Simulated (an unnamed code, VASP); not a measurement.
# NiO: VASP beside the unnamed code

Aim: how closely do two programs agree when they are given the same cell, functional and k mesh? The cell is taken from a series of runs on this material, whose earlier steps may have relaxed, scaled, displaced or heated it; both programs get it as it stands.

Main program and level: unnamed code; plane waves, with VASP 6.6.1 beside it; PBE, DFT+U and PBEsol, DFT+U.

**1. Set-up**

Symmetry: Fm-3m, No. 225, cubic system. The conventional cell has a = 4.172 Å, b = 4.172 Å, c = 4.172 Å, α = 90.00°, β = 90.00°, γ = 90.00°. Ni has 6 O at 2.09 Å nearest. O has 6 Ni at 2.09 Å nearest. Farther neighbours and most contacts between anions are not listed.

**2. The unnamed code: single point, PBE, DFT+U**

The unnamed code runs on its default PAW (the set named soft_2) files.

A single point takes one fixed geometry, so differences don't come from the geometry; what else differs is listed under the comparison.

input.yaml

```yaml
crystal:
  lattice:
    - [0.0, -2.085901641, -2.085901641]
    - [-4.171803282, 0.0, 0.0]
    - [2.085901641, 4.171803282, -2.085901641]
  atoms:
    - { symbol: Ni, position: [0.666666667, 0.666666667, 0.333333333], spin: 2.0 }
    - { symbol: Ni, position: [0.333333333, 0.333333333, 0.666666667], spin: 2.0 }
    - { symbol: Ni, position: [0.0, 0.0, 0.0], spin: -2.0 }
    - { symbol: O, position: [0.666666667, 0.166666667, 0.333333333] }
    - { symbol: O, position: [0.333333333, 0.833333333, 0.666666667] }
    - { symbol: O, position: [0.0, 0.5, 0.0] }
magnetization:
  spin_polarized: true
kpoints:
  mp_grid: { grid: [9, 9, 9] }
hamiltonian:
  xc: pbe
  hubbard:
    sites:
      - { species: Ni, l: d, u_eff: 5.94 }
      - { site: 0, l: d, u_eff: 5.94, starting_ns: [{ spin: up, occupation_matrix: ni1_major }, { spin: down, occupation_matrix: ni1_minor }] }
      - { site: 1, l: d, u_eff: 5.94, starting_ns: [{ spin: up, occupation_matrix: ni1_major }, { spin: down, occupation_matrix: ni1_minor }] }
      - { site: 2, l: d, u_eff: 5.94, starting_ns: [{ spin: up, occupation_matrix: ni1_minor }, { spin: down, occupation_matrix: ni1_major }] }
    projectors: ortho-atomic
    occupation_matrices:
      ni1_major:
        matrix:
          - [0.998, 0.0, 0.0, 0.0, 0.0]
          - [0.0, 0.999, 0.0, 0.0, 0.0]
          - [0.0, 0.0, 0.999, 0.0, 0.0]
          - [0.0, 0.0, 0.0, 0.998, 0.0]
          - [0.0, 0.0, 0.0, 0.0, 0.999]
      ni1_minor:
        matrix:
          - [0.147, 0.0, 0.0, 0.0, 0.0]
          - [0.0, 0.997, 0.0, 0.0, 0.0]
          - [0.0, 0.0, 0.997, 0.0, 0.0]
          - [0.0, 0.0, 0.0, 0.147, 0.0]
          - [0.0, 0.0, 0.0, 0.0, 0.997]
scf:
  occupations: { method: fermi_dirac, width: 0.05 }
output:
  eigenvalues: true
```

Started as:

```
$ dft run input.yaml --threads 4 --pin off --max-ram 8192MiB --backend cpu --events-out ev --progress --plain --runs-dir out
```

Numbers of over 12 decimals in the logs are rounded to 6 here.

Log:

```text
Engine: dft, aarch64-unknown-linux-gnu
Pseudopotentials: kind: paw
Pseudopotential: Ni, paw, valence charge 18, recommended cutoff 420 eV (normal), Ni.paw
Pseudopotential: O, paw, valence charge 6, recommended cutoff 420 eV (normal), O.paw
Functional definition: PBE
  parameter kappa = 0.804
  parameter beta = 0.066725
  exchange = pbe_x(kappa = kappa, mu = beta*pi^2/3)
  correlation = pbe_c(beta = beta)
Crystal: 6 atoms, lattice volume = 54.454 Å³
Basis set: ecut = 420 eV, 1045 PW (Γ)
Bands: 47, of which v1, the nominal top of the filled ones, is band 36 counted from 1 (35 counted from 0)
Symmetry: 8 space group operations
Space group: Immm (ITA 71), of the structure as read, at distance tolerance 3.8e-5 Å
Magnetic group: BNS 71.533 (UNI 631), of the structure as read, at distance tolerance 3.8e-5 Å
k-points: 125 of 729
Non-local potential: Ni, projectors of the file, l = 0: 3, l = 1: 2, l = 2: 3, l = 3: 1
Non-local potential: O, projectors of the file, l = 0: 2, l = 1: 2, l = 2: 1
PAW form: soft (Blöchl's): semilocal exchange-correlation on the pseudo side does not see the compensation charge
PAW one-centre angular grid: Ni, 590 points (default); XC on 64 Gauss nodes
PAW one-centre angular grid: O, 110 points (default); XC on 64 Gauss nodes
Initial density: superposition of atomic densities (chi_scale 0.1, normalization cell, long waves kept (reshape's long-wave potential 0.00 eV rms))
Starting moments: Σ|m| = 6 μB on 3 of 6 sites
Initial wavefunctions: pseudopotential atomic-orbital guess
Functional: x = pbe(κ = 0.804, μ = 0.219515), c = pbe(β = 0.066725)
SCF iter   1: F=—  HF=-19216.672171 eV  |F-HF|=—  |Δ(HF+E_count)|=         —  Δρ=1.87e-1 (↑1.47e-1 ↓1.87e-1)  dr2=3.39e1  dr2_m=3.11e0  M=1.615 μB ∫|m|=3.894 μB  β_m=0.30  ethr=3.10e-3  ⟨swp⟩=5.2  Hψ=38632  notcnv=0  defer=30
preconditioner: auto → Kerker (q_TF=auto, 2.858 Å⁻¹)  [metal: Δε(μ)=0.002 eV  Ē_g=14.768 eV  σ=0.050 eV  W_gap=0.01  n_scr=20 (ndim 8)  ℏωp=34.9 eV  f_vac=0.000  D(μ)=2.30/eV (n_scr^D=18)]
spin=Collinear: Kerker preconditioning applied to the charge; magnetization (m = ρ↑ − ρ↓) channel mixes plain (no charge-response kernel on spin).
SCF iter   2: F=—  HF=-19213.091319 eV  |F-HF|=—  |Δ(HF+E_count)|=    3.58e0  Δρ=6.78e-2 (↑5.51e-2 ↓6.78e-2)  dr2=1.14e0  dr2_m=9.13e-1  M=2.000 μB ∫|m|=5.428 μB  β_m=1.00  ethr=3.10e-3  ⟨swp⟩=3.9  Hψ=26769  notcnv=0  defer=899
preconditioner: auto → Resta (q_TF=auto, 2.858 Å⁻¹)  ε∞=6.9  [insulator: Δε(μ)=1.614 eV  Ē_g=14.347 eV  σ=0.050 eV  W_gap=1.00  n_scr=20 (ndim 8)  ℏωp=34.9 eV  f_vac=0.000  D(μ)=0.00/eV (n_scr^D=0)  ε∞_Penn≈6.9]
spin=Collinear: Resta preconditioning applied to the charge; magnetization (m = ρ↑ − ρ↓) channel mixes plain (no charge-response kernel on spin).
SCF iter   3: F=—  HF=-19213.110700 eV  |F-HF|=—  |Δ(HF+E_count)|=   1.94e-2  Δρ=3.23e-2 (↑3.23e-2 ↓3.19e-2)  dr2=5.89e-1  dr2_m=4.91e-3  M=2.000 μB ∫|m|=5.488 μB  β_m=1.00  ethr=1.58e-3  ⟨swp⟩=2.9  Hψ=24362  notcnv=0  defer=1205
SCF iter   4: F=—  HF=-19213.615610 eV  |F-HF|=—  |Δ(HF+E_count)|=   5.05e-1  Δρ=8.33e-3 (↑8.33e-3 ↓7.94e-3)  dr2=8.30e-2  dr2_m=1.03e-3  M=2.000 μB ∫|m|=5.503 μB  β_m=0.30  ethr=8.19e-4  ⟨swp⟩=3.0  Hψ=19056  notcnv=0  defer=1220
Mixer restart at iter 4: flushing history
spin-set hold released at iteration 4 (site moments contracting): the magnetisation degrees of freedom join the quasi-Newton model from the next iteration; the mixer history was flushed
SCF iter   5: F=—  HF=-19213.847958 eV  |F-HF|=—  |Δ(HF+E_count)|=   2.32e-1  Δρ=5.39e-3 (↑4.85e-3 ↓5.39e-3)  dr2=1.33e-2  dr2_m=3.55e-3  M=2.000 μB ∫|m|=5.541 μB  β_m=0.54  ethr=1.15e-4  ⟨swp⟩=3.2  Hψ=19006  notcnv=0  defer=1220
SCF iter   6: F=—  HF=-19214.093997 eV  |F-HF|=—  |Δ(HF+E_count)|=   2.46e-1  Δρ=2.30e-3 (↑2.30e-3 ↓2.15e-3)  dr2=3.08e-3  dr2_m=6.78e-4  M=2.000 μB ∫|m|=5.551 μB  β_m=0.61  ethr=1.85e-5  ⟨swp⟩=2.0  Hψ=23839  notcnv=0  defer=1368
SCF iter   7: F=—  HF=-19214.120379 eV  |F-HF|=—  |Δ(HF+E_count)|=   2.64e-2  Δρ=1.16e-3 (↑1.08e-3 ↓1.16e-3)  dr2=1.65e-3  dr2_m=9.14e-5  M=2.000 μB ∫|m|=5.567 μB  β_m=0.65  ethr=4.28e-6  ⟨swp⟩=2.0  Hψ=20814  notcnv=0  defer=1369
SCF iter   8: F=—  HF=-19214.120293 eV  |F-HF|=—  |Δ(HF+E_count)|=   8.54e-5  Δρ=3.14e-4 (↑2.54e-4 ↓3.14e-4)  dr2=1.19e-4  dr2_m=7.52e-6  M=2.000 μB ∫|m|=5.564 μB  β_m=0.71  ethr=2.30e-6  ⟨swp⟩=2.0  Hψ=15711  notcnv=0  defer=1369
SCF iter   9: F=—  HF=-19214.120354 eV  |F-HF|=—  |Δ(HF+E_count)|=   6.02e-5  Δρ=1.45e-4 (↑1.25e-4 ↓1.45e-4)  dr2=1.71e-5  dr2_m=2.91e-7  M=2.000 μB ∫|m|=5.563 μB  β_m=0.85  ethr=1.65e-7  ⟨swp⟩=2.0  Hψ=15693  notcnv=0  defer=1369
SCF iter  10: F=—  HF=-19214.120372 eV  |F-HF|=—  |Δ(HF+E_count)|=   1.89e-5  Δρ=1.27e-4 (↑1.27e-4 ↓9.95e-5)  dr2=1.46e-5  dr2_m=2.72e-7  M=2.000 μB ∫|m|=5.563 μB  β_m=0.68  ethr=2.38e-8  ⟨swp⟩=2.0  Hψ=19027  notcnv=0  defer=1369
SCF iter  11: F=—  HF=-19214.120368 eV  |F-HF|=—  |Δ(HF+E_count)|=   4.00e-6  Δρ=1.60e-5 (↑1.53e-5 ↓1.60e-5)  dr2=3.62e-7  dr2_m=3.76e-9  M=2.000 μB ∫|m|=5.563 μB  β_m=0.83  ethr=2.03e-8  ⟨swp⟩=2.0  Hψ=18010  notcnv=0  defer=1369
SCF iter  12: F=—  HF=-19214.120369 eV  |F-HF|=—  |Δ(HF+E_count)|=   4.25e-7  Δρ=1.17e-5 (↑1.09e-5 ↓1.17e-5)  dr2=1.87e-7  dr2_m=1.02e-9  M=2.000 μB ∫|m|=5.563 μB  β_m=0.77  ethr=1.39e-10  ⟨swp⟩=8.4  Hψ=47931  notcnv=0
iter 13 met the thresholds in force, and the SCF goes on: an eigenvalue changes by 0.60 meV, over its tolerance of 0.50 meV (output.eigenvalues, Limitations)
SCF iter  13: F=-19214.120369 eV  HF=-19214.120369 eV  |F-HF|=2.11e-8  |Δ(HF+E_count)|=   7.12e-9  Δρ=5.69e-6 (↑5.44e-6 ↓5.69e-6)  dr2=4.44e-8  dr2_m=2.53e-10  M=2.000 μB ∫|m|=5.563 μB  β_m=0.72  ethr=1.39e-10  ⟨swp⟩=3.9  Hψ=31953  notcnv=0
SCF iter  14: F=-19214.120369 eV  HF=-19214.120369 eV  |F-HF|=2.31e-9  |Δ(HF+E_count)|=   5.16e-9  Δρ=1.91e-6 (↑1.84e-6 ↓1.91e-6)  dr2=5.12e-9  dr2_m=5.61e-11  M=2.000 μB ∫|m|=5.563 μB  ethr=6.17e-11  ⟨swp⟩=1.0  Hψ=26778  notcnv=0
SCF 1 converged in 14 iterations: F = -19214.120369 eV  dr2 = 5.12e-9
  greatest PAW one-centre occupation: 1.002 electrons in one spin orbital (limit 2), on the Ni atom at site 2 (counted from 0), in its partial waves of l = 1
SCF converged after 14 iterations
an eigenvalue changed by more than its tolerance at an iteration that met the thresholds in force, so the SCF went on 1 time: the last check found none over its tolerance
Magnetization: 2.0000 μB (37.0000 up, 35.0000 down)
Absolute magnetization: 5.5654 μB (∫|ρ↑−ρ↓|, with the PAW one-centre terms)
Spin contamination: 1.9339 ħ² per cell (⟨S²⟩ above its minimum at these occupations)
Per-site moments (μB) at R_I (Å): [(1.695443, 0.860434), (1.695443, 0.860434), (-1.675757, 0.860434), (0.067843, 0.860434), (0.067843, 0.860434), (0.074588, 0.860434)]
Free energy (F): -19214.120369 eV
Harris-Foulkes:  -19214.120369 eV  (|F-HF|=2.31e-9)
Internal energy: -19214.120369 eV  (E = F + TS)
E sigma→0 (E₀):  -19214.120369 eV
Fermi energy:    14.927024 eV
--- Per-component energies (eV) ---
  E_band       = -1062.609883
  E_kinetic    = 1351.843527
  E_local      = -11946.352816  (includes V_loc(G=0)·N_el)
  E_nonlocal   = 2070.864670
  E_hartree    = 4908.489704
  E_xc         = -468.895018
  E_vxc        = -601.495983  (∫ρ·V_xc dr)
  E_hubbard    = 2.526170  (on-site DFT+U / exact-exchange correction)
  E_vhub       = -68.838052  (the Hubbard potential's part of the band-sum identity)
  E_paw        = -5368.209455  (= ΣΔE_a)
  E_vpaw       = -1685.619650  (= ΣTr[D̂ρ^β])
  E_aug_tail   = 0.009582  (compensation charges beyond the density's cutoff)
  E_ewald      = -9764.396731
  E_smearing   = -0.000000  (= −TS)
  E_closure    = 0.000000  (closes the sum)
  Σ components = -19214.120369   (vs F -19214.120369, Δ=0.00e0)
--- Specified on-site occupations, and those of the state reported ---
  electrons in the specified blocks: 24.8340 specified, 24.8789 found
  site 2 (l=d) ↑: largest change of an orbital's occupation 0.0268; electrons 3.2850 specified, 3.3142 found; spectral distance 0.0269
  site 0 (l=d) ↓: largest change of an orbital's occupation 0.0139; electrons 3.2850 specified, 3.2998 found; spectral distance 0.0139
  site 1 (l=d) ↓: largest change of an orbital's occupation 0.0139; electrons 3.2850 specified, 3.2998 found; spectral distance 0.0139
  site 2 (l=d) ↓: largest change of an orbital's occupation 0.0034; electrons 4.9930 specified, 4.9866 found; spectral distance 0.0039
  site 0 (l=d) ↑: largest change of an orbital's occupation 0.0018; electrons 4.9930 specified, 4.9893 found; spectral distance 0.0021
  site 1 (l=d) ↑: largest change of an orbital's occupation 0.0018; electrons 4.9930 specified, 4.9893 found; spectral distance 0.0021
--- Band table (eV; the first three rows and the last of 250) ---
  k-point 0 ↑: bands = [... 32 lower, 11.2118, 12.1053, 12.1078, 12.1106, 12.9625, 16.2202, 16.5142, 17.0447, ... 7 higher]
  k-point 1 ↑: bands = [... 32 lower, 11.3892, 11.8947, 12.1190, 12.2450, 12.9303, 16.4903, 16.5483, 17.0723, ... 7 higher]
  k-point 2 ↑: bands = [... 32 lower, 11.4568, 11.6586, 12.1365, 12.2803, 13.0366, 16.4828, 17.1265, 17.2859, ... 7 higher]
  k-point 124 ↓: bands = [... 32 lower, 11.2638, 12.5469, 13.1672, 16.7955, 17.4241, 17.7298, 17.9071, 20.2277, ... 7 higher]
Occupation matrices written to <dir>
```

Elapsed: 17 s, on 4 threads of Arm Neoverse V1, shared host; peak memory 0.77 GiB.

Reading the cycles: dr2 is the Hartree energy of the density residual (eV), the measure of convergence; HF is the Harris–Foulkes estimate of the energy, which meets the free energy F at convergence.

[end of part 1 of 3]

[Lines on the potential files, build, host, timing and source positions are cut from VASP's logs without a mark.]

[Logs are printed without paths, hosts, clocks, repeated set-up lines and the standing remarks that a program may print on its own settings, such as how far it seeks lower states.]

[Hosts, paths, dates, database ids (printed as entryN), source tags and the programs' standing remarks are cut or masked in the printed files.]

[VASP runs that did not converge can be left out without a line of their own.]
